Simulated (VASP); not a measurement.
# CdPt (P4/mmm) in VASP: single point with PBEsol

Aim: the single point of CdPt with PBEsol.

Program: VASP 6.6.1. These are calculated values, not measurements. Logs are shortened: lines on timing, memory, paths and dates and some standing lists are left out, and cuts for length are marked.

## 1. The crystal as given

The structure is tetragonal, space group P4/mmm (No. 123). Conventional cell: a = 2.943 Å, b = 2.943 Å, c = 3.841 Å, α = 90.00°, β = 90.00°, γ = 90.00°. Around Cd (site symmetry 4/mmm) lie 8 Pt at 2.83 Å and 4 Cd at 2.94 Å. Pt (site symmetry 4/mmm) is surrounded by 8 Cd at 2.83 Å and 4 Pt at 2.94 Å.

The cell comes from a database or a generator and needn't be the stable form of this composition.

## 2. Single point, PBEsol

Input file INCAR:

```
SYSTEM = CdPt
PREC     = Accurate       ! precision mode
ENCUT    = 520            ! plane-wave cutoff, eV
EDIFF    = 1E-6           ! SCF threshold, eV
ISMEAR   = -1             ! smearing method
SIGMA    = 0.1            ! smearing width, eV
LREAL    = .False.        ! projectors in reciprocal space
LASPH    = .True.         ! aspherical terms in the spheres
NELM     = 100            ! most SCF steps
ALGO     = Normal         ! electronic algorithm
ISIF     = 2              ! what is computed and relaxed
LWAVE    = .False.        ! write WAVECAR
LCHARG   = .False.        ! write CHGCAR
GGA      = PS             ! functional
NBANDS   = 18             ! bands
```

Input file KPOINTS:

```
regular mesh
0
Gamma
  14 14 10
  0 0 0
```

Input file POSCAR:

```
CdPt
1.0
    2.9429824622      0.0000000000      0.0000000000
    0.0000000000      2.9429824622      0.0000000000
    0.0000000000      0.0000000000      3.8405305072
Cd Pt
1 1
Direct
    0.0000000000      0.0000000000      0.0000000000
    0.5000000000      0.5000000000      0.5000000000
```

Potentials or basis: VASP PAW PBE potentials, release 64 (Cd, Pt).

Run with:

```
$ cat potpaw_PBE.64/Cd/POTCAR potpaw_PBE.64/Pt/POTCAR > POTCAR
$ mpirun -np 1 vasp_std > vasp.out
```

OUTCAR:

```text
SYSTEM = CdPt
   PREC = Accurate
   ENCUT = 520
   EDIFF = 1E-6
   ISMEAR = -1
   LREAL = .False.
   LASPH = .True.
   NELM = 100
   ISIF = 2
   GGA = PS

 ion  position               nearest neighbor table
   1  0.000  0.000  0.000-   2 2.83   2 2.83   2 2.83   2 2.83   2 2.83   2 2.83   2 2.83   2 2.83

   2  0.500  0.500  0.500-   1 2.83   1 2.83   1 2.83   1 2.83   1 2.83   1 2.83   1 2.83   1 2.83

  LATTYP: Found a simple tetragonal cell.
 ALAT       =     2.9429824622
 C/A-ratio  =     1.3049790668

  Lattice vectors:

 A1 = (   2.9429824622,   0.0000000000,   0.0000000000)
 A2 = (   0.0000000000,   2.9429824622,   0.0000000000)
 A3 = (   0.0000000000,   0.0000000000,   3.8405305072)

Analysis of symmetry for initial positions (statically):
=====================================================================
 Subroutine PRICEL returns:
 Original cell was already a primitive cell.

 Routine SETGRP: Setting up the symmetry group for a
 simple tetragonal supercell.

 Subroutine GETGRP returns: Found 16 space group operations
 (whereof 16 operations were pure point group operations)
 out of a pool of 16 trial point group operations.

The static configuration has the point symmetry D_4h.

Analysis of symmetry for dynamics (positions and initial velocities):
=====================================================================
 Subroutine PRICEL returns:
 Original cell was already a primitive cell.

 Routine SETGRP: Setting up the symmetry group for a
 simple tetragonal supercell.

 Subroutine GETGRP returns: Found 16 space group operations
 (whereof 16 operations were pure point group operations)
 out of a pool of 16 trial point group operations.

The dynamic configuration has the point symmetry D_4h.

 Subroutine INISYM returns: Found 16 space group operations
 (whereof 16 operations are pure point group operations),
 and found     1 'primitive' translations

----------------------------------------------------------------------------------------

                                     Primitive cell

  volume of cell :      33.2634

  direct lattice vectors                    reciprocal lattice vectors
     2.942982462  0.000000000  0.000000000     0.339791355  0.000000000  0.000000000
     0.000000000  2.942982462  0.000000000     0.000000000  0.339791355  0.000000000
     0.000000000  0.000000000  3.840530507     0.000000000  0.000000000  0.260380694

  length of vectors
     2.942982462  2.942982462  3.840530507     0.339791355  0.339791355  0.260380694

  position of ions in fractional coordinates (direct lattice)
     0.000000000  0.000000000  0.000000000
     0.500000000  0.500000000  0.500000000

  ion indices of the primitive-cell ions
   primitive index   ion index
                 1           1
                 2           2

----------------------------------------------------------------------------------------

 KPOINTS: regular mesh

Automatic generation of k-mesh.
 Grid dimensions read from file:
 generate k-points for:   14   14   10

 Generating k-lattice:

  Cartesian coordinates                     Fractional coordinates (reciprocal lattice)
     0.024270811  0.000000000  0.000000000     0.071428571  0.000000000  0.000000000
     0.000000000  0.024270811  0.000000000     0.000000000  0.071428571  0.000000000
     0.000000000  0.000000000  0.026038069     0.000000000  0.000000000  0.100000000

  Length of vectors
     0.024270811  0.024270811  0.026038069

  Shift w.r.t. Gamma in fractional coordinates (k-lattice)
     0.000000000  0.000000000  0.000000000

 Subroutine IBZKPT returns following result:
 ===========================================

 Found    216 irreducible k-points:

 Following reciprocal coordinates:
            Coordinates               Weight
  0.000000  0.000000  0.000000      1.000000
  0.071429  0.000000  0.000000      4.000000
  0.142857  0.000000  0.000000      4.000000
  0.214286  0.000000  0.000000      4.000000
  0.285714  0.000000  0.000000      4.000000
  0.357143  0.000000  0.000000      4.000000
[... 16 lines left out ...]
  0.285714  0.214286  0.000000      8.000000
  0.357143  0.214286  0.000000      8.000000
 [... further k-points ...]
   k-points           NKPTS =    216   k-points in BZ     NKDIM =    216   number of bands    NBANDS=     18
   number of dos      NEDOS =    301   number of ions     NIONS =      2
   total plane-waves  NPLWV =  17280
   dimension x,y,z NGX =    24 NGY =   24 NGZ =   30
   dimension x,y,z NGXF=    48 NGYF=   48 NGZF=   60
   ions per type =               1   1
   NGX,Y,Z   is equivalent  to a cutoff of  13.56, 13.56, 12.99 a.u.
   NGXF,Y,Z  is equivalent  to a cutoff of  27.11, 27.11, 25.97 a.u.
 SYSTEM =  CdPt
   PREC   = accura    normal or accurate (medium, high low for compatibility)
   ISTART =      0    job   : 0-new  1-cont  2-samecut
   ICHARG =      2    charge: 1-file 2-atom 10-const
   ISPIN  =      1    spin polarized calculation?
   LNONCOLLINEAR =      F non collinear calculations
   LSORBIT =      F    spin-orbit coupling
   LASPH  =      T    aspherical Exc in radial PAW
   ENCUT  =  520.0 eV  38.22 Ry    6.18 a.u.   5.47  5.47  7.14*2*pi/ulx,y,z
   NELM   =    100;   NELMIN=  2; NELMDL= -5     # of ELM steps
   EDIFF  = 0.1E-05   stopping-criterion for ELM
   LREAL  =      F    real-space projection
   EDIFFG = 0.1E-04   stopping-criterion for IOM
   NSW    =      0    number of steps for IOM
   IBRION =     -1    ionic relax: 0-MD 1-quasi-New 2-CG
   NFREE  =      0    steps in history (QN), initial steepest desc. (CG)
   ISIF   =      2    stress and relaxation
   ISYM   =      2    0-nonsym 1-usesym 2-fastsym
   POTIM  = 0.5000    time-step for ionic-motion
   TEBEG  =    0.0;   TEEND  =   0.0 temperature during run
   PSTRESS=    0.0 pullay stress
   NELECT =      22.0000    total number of electrons
   NUPDOWN=      -1.0000    fix difference up-down
   EMIN   =  10.00;   EMAX   =-10.00  energy-range for DOS
   EFERMI =   0.00;   METHOD = LEGACY
   ISMEAR =    -1;   SIGMA  =   0.10  broadening in eV -4-tet -1-fermi 0-gaus
   EFERMI_NEDOS =   21; number of points for ismear=-14 and -15
   IALGO  =     38    algorithm
   IMIX   =      4    mixing-type and parameters
     AMIX     =   0.40;   BMIX     =  1.00
     AMIX_MAG =   1.60;   BMIX_MAG =  1.00
  volume/ion in A,a.u.               =      16.63       112.24
  Fermi-wavevector in a.u.,A,eV,Ry     =   1.426353  2.695415 27.680801  2.034481
  Thomas-Fermi vector in A             =   2.546639
   LORBIT       =      0    0 simple, 1 ext, 2 COOP (PROOUT), +10 PAW based schemes
   GGA     = PS    functional components
   LHFCALC =     F    Hartree Fock is set to
   AEXX    =    0.0000 exact exchange contribution
   IVDW    =     0    specifies the selected vdW correction
   LEPSILON=     F    determine dielectric tensor
   LRPA    =     F    only Hartree local field effects (RPA)
 non-spin polarized calculation
  energy-cutoff  :      520.00
  volume of cell :       33.26
 maximum number of plane-waves:       926
 NGX is ok and might be reduce to    24
   NGX = 11   NGY = 11   NGZ = 15

 number of electron      21.9999997 magnetization

 Free energy of the ion-electron system (eV)
  ---------------------------------------------------
  ext. energy  EPLUGINS =         0.00000000
  ---------------------------------------------------
  free energy    TOTEN  =        -8.79309690 eV

  energy without entropy =       -8.77524072  energy(sigma->0) =       -8.78416881

 E-fermi :   6.6296     XC(G=0): -12.8375

 val. band max:        6.5903873719   @ k =   0.4286   0.1429   0.5000
 cond. band min:       6.6390705665   @ k =   0.0714   0.0000   0.2000
 fundamental gap:      0.0486831947
 Fermi energy:         6.6295540357

 k-point     1 :       0.0000    0.0000    0.0000
  band No.  band energies     occupation
      1      -3.0672      2.00000
      2      -2.8347      2.00000
      3      -2.5732      2.00000
      4      -1.6143      2.00000
      5      -1.6143      2.00000
      6      -1.2666      2.00000
[... 10 lines left out ...]
     17      22.4420      0.00000
     18      22.8533      0.00000

 k-point     2 :       0.0714    0.0000    0.0000
  band No.  band energies     occupation
      1      -2.9615      2.00000
      2      -2.7939      2.00000
      3      -2.5365      2.00000
      4      -1.6424      2.00000
      5      -1.6039      2.00000
      6      -1.2899      2.00000
[... 10 lines left out ...]
     17      22.4795      0.00000
     18      23.4245      0.00000

 k-point     3 :       0.1429    0.0000    0.0000
  band No.  band energies     occupation
      1      -2.7689      2.00000
      2      -2.5673      2.00000
      3      -2.4242      2.00000
      4      -1.7202      2.00000
      5      -1.5745      2.00000
      6      -1.3546      2.00000
[... 10 lines left out ...]
     17      22.2745      0.00000
     18      24.1997      0.00000

 k-point     4 :       0.2143    0.0000    0.0000
  band No.  band energies     occupation
      1      -2.6581      2.00000
      2      -2.2442      2.00000
      3      -2.0309      2.00000
      4      -1.8302      2.00000
      5      -1.5314      2.00000
      6      -1.4465      2.00000
[... 375 lines left out ...]
      4      -1.9383      2.00000
      5      -1.7383      2.00000
      6      -0.8105      2.00000
[... 10 lines left out ...]
     17      22.4736      0.00000
     18      22.6660      0.00000

 k-point    23 :       0.2857    0.2143    0.0000
  band No.  band energies     occupation
      1      -2.1725      2.00000
      2      -2.0471      2.00000
      3      -2.0465      2.00000
      4      -1.9307      2.00000
      5      -1.8030      2.00000
      6      -0.1496      2.00000
[... 10 lines left out ...]
     17      21.1417      0.00000
     18      21.5846      0.00000

 k-point    24 :       0.3571    0.2143    0.0000
  band No.  band energies     occupation
      1      -2.2496      2.00000
      2      -2.1590      2.00000
      3      -2.0170      2.00000
      4      -1.8444      2.00000
      5      -1.7381      2.00000
      6       0.6728      2.00000
[... 10 lines left out ...]
     17      19.6927      0.00000
     18      20.2487      0.00000

 [... further k-points ...]

------------------------ aborting loop because EDIFF is reached ----------------------------------------

  FORCE on cell =-STRESS in cart. coord.  units (eV):
  Direction    XX          YY          ZZ          XY          YZ          ZX
  --------------------------------------------------------------------------------------
  -------------------------------------------------------------------------------------
  Total        0.1908972      0.1908972      0.2557052      0.0000000     -0.0000000      0.0000000
  in kB        9.1948264      9.1948264     12.3163942      0.0000000     -0.0000000      0.0000000
  external PRESSURE =      10.2353490 kB  Pullay stress =       0.0000000 kB

 VOLUME and BASIS-vectors are now :
 -----------------------------------------------------------------------------
  energy-cutoff  :      520.00
  volume of cell :       33.26
      direct lattice vectors                 reciprocal lattice vectors
     2.942982462  0.000000000  0.000000000     0.339791355  0.000000000  0.000000000
     0.000000000  2.942982462  0.000000000     0.000000000  0.339791355  0.000000000
     0.000000000  0.000000000  3.840530507     0.000000000  0.000000000  0.260380694

 POSITION                                       TOTAL-FORCE (eV/Angst)
 -----------------------------------------------------------------------------------
      0.00000      0.00000      0.00000         0.000000      0.000000      0.000000
      1.47149      1.47149      1.92027         0.000000      0.000000      0.000000
 -----------------------------------------------------------------------------------
    total drift:                                0.000000      0.000000     -0.000000

  FREE ENERGIE OF THE ION-ELECTRON SYSTEM (eV)
  ---------------------------------------------------
  free  energy   TOTEN  =        -8.7930968999 eV

  energy  without entropy=       -8.7752407209  energy(sigma->0) =       -8.78416881
```

It took 69 s on 1 thread of Intel Xeon Platinum 8488C (Sapphire Rapids), shared host; peak memory 0.26 GiB.

What came out:

| Item | Value |
| --- | --- |
| Free energy | -8.7931 eV |
| Pressure | 1.0 GPa |
| Band gap on the k mesh | none (metal or under the smearing width) |

Caveat: the PAW data sets were made with another functional, which shifts forces and pressure a little.
